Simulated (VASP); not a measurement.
Here is a VASP 6.6.1 calculation.

The input INCAR:

```
SYSTEM = EuRh3C
PREC = Accurate
ENCUT = 520
EDIFF = 1E-7
ISMEAR = -1
SIGMA = 0.05
LREAL = .FALSE.
LASPH = .TRUE.
NELM = 120
ALGO = Normal
ISIF = 2
LWAVE = .FALSE.
LCHARG = .FALSE.
ISPIN = 2
MAGMOM = 7 0.6 0.6 0.6 0
LORBIT = 11
LMAXMIX = 6
GGA = PE
NBANDS = 45
```

The input KPOINTS:

```
Automatic mesh
0
G
  6 6 6
  0 0 0
```

POSCAR

```
EuRh3C
1.0
    4.2230610000      0.0000000000      0.0000000000
    0.0000000000      4.2230610000      0.0000000000
    0.0000000000      0.0000000000      4.2230610000
Eu Rh C
1 3 1
Direct
    0.0000000000      0.0000000000      0.0000000000
    0.5000000000      0.0000000000      0.5000000000
    0.5000000000      0.5000000000      0.0000000000
    0.0000000000      0.5000000000      0.5000000000
    0.5000000000      0.5000000000      0.5000000000
```

Potentials or basis: VASP PAW PBE potentials, release 64 (Eu, Rh_pv, C).

Run with:

```sh
$ cat potpaw_PBE.64/Eu/POTCAR potpaw_PBE.64/Rh_pv/POTCAR potpaw_PBE.64/C/POTCAR > POTCAR
$ mpirun -np 1 vasp_std > vasp.out
```

(1) Estimate the site moments.

(2) Predict the net moment.

Answers

(1) Eu +6.33; Rh -0.09; C +0.01 μB.

(2) 6.38 μB per cell.

Cost: the PBE single point behind this (5 atoms in its input) took 2.4 min of wall time on one MPI rank of Intel Xeon Platinum 8488C (Sapphire Rapids). The host was shared with other jobs, which can slow a run.
